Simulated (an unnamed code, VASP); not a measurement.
**Cross-check of Cu2O (Cuprite) between VASP and the unnamed code**

Wanted: the spread between two codes on one cell, functional and k mesh. The structure shown comes from an earlier run, which isn't shown and may have moved the atoms alone.

Calculated with the unnamed code; plane waves, with VASP 6.6.1 beside it; LDA.

**1. Set-up**

The structure is cubic, space group Pn-3m (No. 224). The conventional cell has a = 4.269 Å, b = 4.269 Å, c = 4.269 Å, α = 90.00°, β = 90.00°, γ = 90.00°. Nearest to Cu lie 2 O at 1.85 Å. O has 4 Cu at 1.85 Å nearest. Farther neighbours and most contacts between anions are not listed.

**2. The unnamed code: elastic constants, LDA**

The unnamed code runs on its default PAW (the set named soft_2) files.

Elastic constants are differences of stresses under small strains, so they test the stress and the mesh.

File input.yaml:

```yaml
crystal:
  lattice:
    - [4.2685, 0.0, 0.0]
    - [0.0, 4.2685, 0.0]
    - [0.0, 0.0, 4.2685]
  atoms:
    - { symbol: Cu, position: [0.25, 0.25, 0.25] }
    - { symbol: Cu, position: [0.25, 0.75, 0.75] }
    - { symbol: Cu, position: [0.75, 0.75, 0.25] }
    - { symbol: Cu, position: [0.75, 0.25, 0.75] }
    - { symbol: O, position: [0.0, 0.0, 0.0] }
    - { symbol: O, position: [0.5, 0.5, 0.5] }
kpoints:
  mp_grid: { grid: [8, 8, 8] }
hamiltonian:
  xc: lda
scf:
  occupations: { method: gaussian, width: 0.02 }
output:
  forces: true
  stress: true
  eigenvalues: true
elastic:
  mode: relaxed_ion
  stencil: two_point
```

Run with:

```sh
dft run input.yaml --threads 4 --pin off --max-ram 16384MiB --backend cpu --events-out ev --progress --plain --runs-dir out
```

Numbers of over 12 decimals in the logs are rounded to 6 here.

The log of the run:

```text
Engine: dft, aarch64-unknown-linux-gnu
Pseudopotentials: kind: paw
Pseudopotential: Cu, paw, valence charge 19, recommended cutoff 420 eV (normal), Cu.paw
Pseudopotential: O, paw, valence charge 6, recommended cutoff 420 eV (normal), O.paw
Functional definition: SPW92
  exchange = slater_x
  correlation = pw_c
Crystal: 6 atoms, lattice volume = 77.772 Å³
Basis set: ecut = 420 eV, 1503 PW (Γ)
Bands: 53, of which v1, the nominal top of the filled ones, is band 44 counted from 1 (43 counted from 0)
Symmetry: 48 space group operations
Space group: Pn-3m (ITA 224), of the structure as read, at distance tolerance 4.3e-5 Å
k-points: 35 of 512
Non-local potential: Cu, projectors of the file, l = 0: 3, l = 1: 2, l = 2: 3, l = 3: 1
Non-local potential: O, projectors of the file, l = 0: 2, l = 1: 2, l = 2: 1
PAW form: soft (Blöchl's): semilocal exchange-correlation on the pseudo side does not see the compensation charge
PAW frozen core: Cu, regenerated for the run's functional, and the local potential with it (the file was generated under x = pbe(κ = 0.804, μ = 0.219515), c = pbe(β = 0.066725))
PAW frozen core: O, regenerated for the run's functional, and the local potential with it (the file was generated under x = pbe(κ = 0.804, μ = 0.219515), c = pbe(β = 0.066725))
PAW one-centre angular grid: Cu, 590 points (default); XC on 64 Gauss nodes
PAW one-centre angular grid: O, 110 points (default); XC on 64 Gauss nodes
Initial density: superposition of atomic densities (neutral atoms: chi_scale 0, normalization atom), corrected by the library's trained network
Initial wavefunctions: pseudopotential atomic-orbital guess
Functional: x = slater, c = lda
SCF iter   1: F=—  HF=-27330.512106 eV  |F-HF|=—  |Δ(HF+E_count)|=         —  Δρ=2.37e-2  dr2=2.65e-1  ethr=1.77e-3  ⟨swp⟩=6.3  Hψ=6440  notcnv=0
preconditioner: auto → Resta (q_TF=auto, 2.785 Å⁻¹)  ε∞=11.3  [insulator: Δε(μ)=0.514 eV  Ē_g=9.822 eV  σ=0.020 eV  W_gap=1.00  n_scr=26 (ndim 8)  ℏωp=31.5 eV  f_vac=0.021  D(μ)=0.00/eV (n_scr^D=0)  ε∞_Penn≈11.3]
SCF iter   2: F=—  HF=-27330.471741 eV  |F-HF|=—  |Δ(HF+E_count)|=   4.04e-2  Δρ=1.16e-2  dr2=6.09e-2  ethr=3.01e-4  ⟨swp⟩=2.0  Hψ=3259  notcnv=0  defer=101
SCF iter   3: F=—  HF=-27330.449616 eV  |F-HF|=—  |Δ(HF+E_count)|=   2.21e-2  Δρ=5.19e-3  dr2=1.03e-2  ethr=6.92e-5  ⟨swp⟩=2.4  Hψ=3245  notcnv=0  defer=101
SCF iter   4: F=—  HF=-27330.447709 eV  |F-HF|=—  |Δ(HF+E_count)|=   1.91e-3  Δρ=1.84e-3  dr2=1.31e-3  ethr=1.16e-5  ⟨swp⟩=2.3  Hψ=2726  notcnv=0  defer=101
SCF iter   5: F=—  HF=-27330.447333 eV  |F-HF|=—  |Δ(HF+E_count)|=   3.76e-4  Δρ=3.11e-4  dr2=5.56e-5  ethr=1.49e-6  ⟨swp⟩=2.5  Hψ=2489  notcnv=0  defer=101
SCF iter   6: F=—  HF=-27330.447329 eV  |F-HF|=—  |Δ(HF+E_count)|=   3.96e-6  Δρ=5.09e-5  dr2=1.41e-6  ethr=6.31e-8  ⟨swp⟩=2.0  Hψ=2616  notcnv=0  defer=101
SCF iter   7: F=—  HF=-27330.447336 eV  |F-HF|=—  |Δ(HF+E_count)|=   7.08e-6  Δρ=2.83e-5  dr2=3.69e-7  ethr=1.60e-9  ⟨swp⟩=2.0  Hψ=3154  notcnv=0  defer=101
SCF iter   8: F=—  HF=-27330.447336 eV  |F-HF|=—  |Δ(HF+E_count)|=   6.36e-8  Δρ=4.40e-6  dr2=1.55e-8  ethr=4.20e-10  ⟨swp⟩=2.1  Hψ=2762  notcnv=0  defer=101
SCF iter   9: F=—  HF=-27330.447336 eV  |F-HF|=—  |Δ(HF+E_count)|=   2.70e-9  Δρ=9.06e-7  dr2=5.31e-10  ethr=1.76e-11  ⟨swp⟩=2.3  Hψ=2530  notcnv=0  defer=101
SCF iter  10: F=—  HF=-27330.447336 eV  |F-HF|=—  |Δ(HF+E_count)|=  5.82e-11  Δρ=2.75e-7  dr2=4.22e-11  ethr=6.04e-13 (applied; sched 1.00e-12)  ⟨swp⟩=1.9  Hψ=2756  notcnv=0  defer=101
[...]
SCF 1 converged in 14 iterations: F = -27330.447336 eV  dr2 = 7.45e-15
  greatest PAW one-centre occupation: 1.000 electrons in one spin orbital (limit 2), on the Cu atom at site 2 (counted from 0), in its partial waves of l = 0
Crystal: 6 atoms, lattice volume = 77.617 Å³
Symmetry: 16 space group operations
k-points: 75 of 512
Initial density: handed on by an earlier stage of this run
Initial wavefunctions: those handed on with the density
[...]
greatest PAW one-centre occupation: 1.000 electrons in one spin orbital (limit 2), on the Cu atom at site 0 (counted from 0), in its partial waves of l = 0
relax step   1: F+E_penalty+E_count = -27330.44723958 eV  Δ(F+E_penalty+E_count) = +0.000e0 eV  max|allowed force component| = 2.643e-2 eV/Å  Δτ_max = 0.0000 Å  (15 SCF iters, accepted)
[...]
SCF iter   8: F=—  HF=-27330.447288 eV  |F-HF|=—  |Δ(HF+E_count)|=  1.20e-10  Δρ=2.22e-6  dr2=2.27e-9  ethr=3.93e-12  ⟨swp⟩=2.0  Hψ=8190  notcnv=0  defer=241
SCF iter   9: F=—  HF=-27330.447288 eV  |F-HF|=—  |Δ(HF+E_count)|=  5.60e-10  Δρ=5.59e-7  dr2=1.28e-10  ethr=2.58e-12  ⟨swp⟩=2.6  Hψ=9137  notcnv=0  defer=241
SCF iter  10: F=—  HF=-27330.447288 eV  |F-HF|=—  |Δ(HF+E_count)|=  2.18e-11  Δρ=1.63e-7  dr2=9.00e-12  ethr=1.45e-13 (applied; sched 1.00e-12)  ⟨swp⟩=2.0  Hψ=8127  notcnv=0  defer=300
SCF iter  11: F=—  HF=-27330.447288 eV  |F-HF|=—  |Δ(HF+E_count)|=  7.28e-12  Δρ=9.31e-8  dr2=4.15e-12  ethr=1.02e-14 (applied; sched 1.00e-12)  ⟨swp⟩=2.0  Hψ=7359  notcnv=0  defer=307
SCF iter  12: F=—  HF=-27330.447288 eV  |F-HF|=—  |Δ(HF+E_count)|=    0.00e0  Δρ=5.09e-8  dr2=1.53e-12  ethr=4.72e-15 (applied; sched 1.00e-12)  ⟨swp⟩=2.6  Hψ=9182  notcnv=0  defer=307
SCF iter  13: F=—  HF=-27330.447288 eV  |F-HF|=—  |Δ(HF+E_count)|=    0.00e0  Δρ=1.67e-8  dr2=1.86e-13  ethr=1.74e-15 (applied; sched 1.00e-12)  ⟨swp⟩=1.0  Hψ=5281  notcnv=0  defer=307
SCF iter  14: F=-27330.447288 eV  HF=-27330.447288 eV  |F-HF|=0.00e0  |Δ(HF+E_count)|=  3.64e-12  Δρ=3.21e-9  dr2=6.73e-15  ethr=1.00e-12  ⟨swp⟩=3.2  Hψ=14820  notcnv=0
SCF 9 converged in 14 iterations: F = -27330.447288 eV  dr2 = 6.73e-15
  greatest PAW one-centre occupation: 1.000 electrons in one spin orbital (limit 2), on the Cu atom at site 1 (counted from 0), in its partial waves of l = 0
relax step   2: F+E_penalty+E_count = -27330.44728751 eV  Δ(F+E_penalty+E_count) = -4.793e-5 eV  max|allowed force component| = 1.719e-7 eV/Å  Δτ_max = 0.0018 Å  (14 SCF iters, accepted)
iter 1 solved again at ethr=1.00e-12 eV; its pass at ethr=3.10e-3 eV (dr2=1.27e-14 eV) is discarded
SCF iter   1: F=—  HF=-27330.447288 eV  |F-HF|=—  |Δ(HF+E_count)|=         —  Δρ=3.21e-9  dr2=6.72e-15  ethr=1.00e-12  ⟨swp⟩=2.2  Hψ=21599  notcnv=0
SCF iter   2: F=-27330.447288 eV  HF=-27330.447288 eV  |F-HF|=7.28e-12  |Δ(HF+E_count)|=    0.00e0  Δρ=4.53e-9  dr2=9.14e-15  ethr=1.00e-12  ⟨swp⟩=4.0  Hψ=19039  notcnv=0
SCF 10 converged in 2 iterations: F = -27330.447288 eV  dr2 = 9.14e-15
SCF converged after 14 iterations
Free energy (F): -27330.447336 eV
Harris-Foulkes:  -27330.447336 eV  (|F-HF|=3.64e-12)
Internal energy: -27330.447336 eV  (E = F + TS)
E sigma→0 (E₀):  -27330.447336 eV
Fermi energy:    10.692326 eV
--- Per-component energies (eV) ---
  E_band       = -1860.915430
  E_kinetic    = 1542.974083
  E_local      = -19786.371622  (includes V_loc(G=0)·N_el)
  E_nonlocal   = 1695.415487
  E_hartree    = 8614.204282
  E_xc         = -493.231207
  E_vxc        = -638.013895  (∫ρ·V_xc dr)
  E_paw        = -6679.571633  (= ΣΔE_a)
  E_vpaw       = -1903.333642  (= ΣTr[D̂ρ^β])
  E_aug_tail   = 0.005610  (compensation charges beyond the density's cutoff)
  E_ewald      = -12225.864819
  E_core_change = 1.992483  (= ΣΔE_core)
  E_smearing   = -0.000000  (= −TS)
  E_closure    = 0.000000  (closes the sum)
  Σ components = -27330.447336   (vs F -27330.447336, Δ=0.00e0)
--- Forces (eV/Å), atoms counted from 1 ---
  atom   1  Cu     0.00000000     0.00000000     0.00000000
  atom   2  Cu     0.00000000    -0.00000000     0.00000000
  atom   3  Cu     0.00000000    -0.00000000    -0.00000000
  atom   4  Cu     0.00000000    -0.00000000     0.00000000
  atom   5  O      0.00000000     0.00000000     0.00000000
  atom   6  O      0.00000000     0.00000000    -0.00000000
  max |Σ_I F_I| component: 4.63e-18 eV/Å
--- Stress (GPa, compression-positive) ---
       -9.033673       0.000000       0.000000
        0.000000      -9.033673       0.000000
        0.000000       0.000000      -9.033673
  P = ⅓ Tr σ = -9.0337 GPa (-90.337 kbar)
--- Band table (eV; the first three rows and the last of 35) ---
  k-point 0: bands = [... 40 lower, 8.8946, 10.4302, 10.4302, 10.4302, 10.9536, 11.6568, 11.6568, 18.2418, ... 5 higher]
  k-point 1: bands = [... 40 lower, 8.8797, 9.8485, 10.3908, 10.3908, 11.0906, 11.9098, 12.2790, 17.9337, ... 5 higher]
  k-point 2: bands = [... 40 lower, 8.9027, 9.0798, 10.2781, 10.2781, 11.4809, 12.5711, 13.0095, 17.3771, ... 5 higher]
  k-point 34: bands = [... 40 lower, 9.4192, 9.8690, 9.8690, 9.8690, 12.8593, 12.8593, 12.8593, 15.2525, ... 5 higher]
--- Elastic constants: 2 strain directions × 2 members + reference (group order 48) ---
  dense FFT box of the reference and of every strained cell: 30×30×30
  strains applied: 11, 23; error gains: componentwise 1.00 (the most a stress slope's error grows in a printed constant), spectral 1.73 (1 for all six strains in a standard setting)
  C = ∂σ_k/∂η_j (tension-positive GPa; Voigt order 11 22 33 23 13 12):
       119.924     93.937     93.937     -0.000     -0.000     -0.000
        93.937    119.924     93.937     -0.000     -0.000     -0.000
        93.937     93.937    119.924     -0.000     -0.000     -0.000
        -0.000     -0.000     -0.000     12.126      0.000      0.000
        -0.000     -0.000      0.000      0.000     12.126      0.000
        -0.000      0.000     -0.000      0.000      0.000     12.126
  reference stress σ⁰ (GPa):      9.034      9.034      9.034     -0.000     -0.000     -0.000
  C* (energy form; C + prestress term) asymmetry max|C*_kj − C*_jk| = 2.842e-14 GPa — a small one proves nothing (zero by symmetry where the batch's group is 432, −43m or m−3m); a large one is finite-difference/SCF noise where every solve meets its electron count
  moduli (Voigt/Reuss/Hill, GPa): K = 102.60/102.60/102.60   G = 12.47/12.46/12.47   E = 35.94   ν = 0.442
  mechanically stable: yes (min eigenvalue of sym C = 12.13 GPa)
  strain η (Voigt 11):  stress-route row diagonal C_11 = 119.92 GPa, energy-path curvature d²(F+E_count+ΔE)/dδ²/Ω₀ = 120.08 GPa
         δ    σ_11 (GPa)             F (eV)   n_scf  n_hpsi   n_pw
    -2.000e-3       8.7926      -27330.4559797      10   75259   1552   relax 0 steps, max|allowed force component| 5.78e-17 eV/Å
     2.000e-3       9.2723      -27330.4383689       9   67774   1568   relax 0 steps, max|allowed force component| 5.55e-17 eV/Å
  strain η (Voigt 23):  stress-route row diagonal C_44 = 12.13 GPa, energy-path curvature d²(F+E_count+ΔE)/dδ²/Ω₀ = 7.87 GPa
         δ    σ_23 (GPa)             F (eV)   n_scf  n_hpsi   n_pw
    -2.000e-3      -0.0243      -27330.4472875       2   43066   1568   relax 3 steps, max|allowed force component| 6.90e-7 eV/Å
     2.000e-3       0.0243      -27330.4472875       2   42318   1568   relax 2 steps, max|allowed force component| 1.72e-7 eV/Å
```

The job ended after 49 s (4 threads of Arm Neoverse V2, shared host; peak memory 0.65 GiB).

(Continued in part 2 of 2.)

[Lines on the potential files, build, host, timing and source positions are cut from VASP's logs without a mark.]

[Logs are printed without paths, hosts, clocks, repeated set-up lines and the standing remarks that a program may print on its own settings, such as how far it seeks lower states.]

[Hosts, paths, dates, database ids (printed as entryN), source tags and the programs' standing remarks are cut or masked in the printed files.]

[VASP runs that did not converge can be left out without a line of their own.]
